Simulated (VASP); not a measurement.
Set up this calculation in VASP 6.6.1, as the native input.

| Property | Result |
| --- | --- |
| Task | single point |
| Functional | PBE |
| Potentials or basis | VASP PAW PBE potentials, release 64 (Nb_sv, O) |
| Cutoff | 520 eV |
| k mesh | 6 × 6 × 8 |
| Occupations | gaussian, width 0.02 eV |
| Spin | no spin polarisation |
| Dipole correction | no |
| Further INCAR settings | ALGO = Fast; EDIFF = 1e-07; NBANDS = 37 |

The structure of Nb2O5 lies in POSCAR:

```
Nb2O5
1.0
    6.5780427102      0.0000000000      0.0000000000
   -3.2890213551      5.6967520942      0.0000000000
    0.0000000000      0.0000000000      4.0029165109
Nb O
2 5
Direct
    0.3333333333      0.6666666667      0.5381427615
    0.6666666667      0.3333333333      0.5381427615
    0.3333333333      0.6666666667      0.9876955529
    0.0000000000      0.5000000000      0.4827467833
    0.5000000000      0.5000000000      0.4827467833
    0.5000000000      0.0000000000      0.4827467833
    0.6666666667      0.3333333333      0.9876955529
```

The cell was built by a generator and needn't be a form met in nature.

One way to write it, as run:

INCAR

```
SYSTEM = Nb2O5
PREC = Accurate ; ENCUT = 520
EDIFF = 1E-7 ; ISMEAR = 0
SIGMA = 0.02 ; LREAL = .FALSE.
LASPH = .TRUE. ; NELM = 100
ALGO = Fast ; ISIF = 2
LWAVE = .FALSE. ; LCHARG = .FALSE.
GGA = PE ; NBANDS = 37
```

KPOINTS

```
Automatic mesh
0
G
  6 6 8
  0 0 0
```

Potentials or basis: VASP PAW PBE potentials, release 64 (Nb_sv, O).

Run with:

```sh
$ cat potpaw_PBE.64/Nb_sv/POTCAR potpaw_PBE.64/O/POTCAR > POTCAR
$ mpirun -np 1 vasp_std > vasp.out
```

It gave:

```yaml
Pressure: -0.2 GPa
Largest_force: 0.063 eV/Å
Band_gap_on_the_k_mesh: 2.48 eV, indirect (least direct gap 3.20 eV)
```

Wall time 7.4 min on 1 thread of Intel(R) Xeon(R) Platinum 8488C (Sapphire Rapids), on a shared host, peak memory 0.35 GiB.
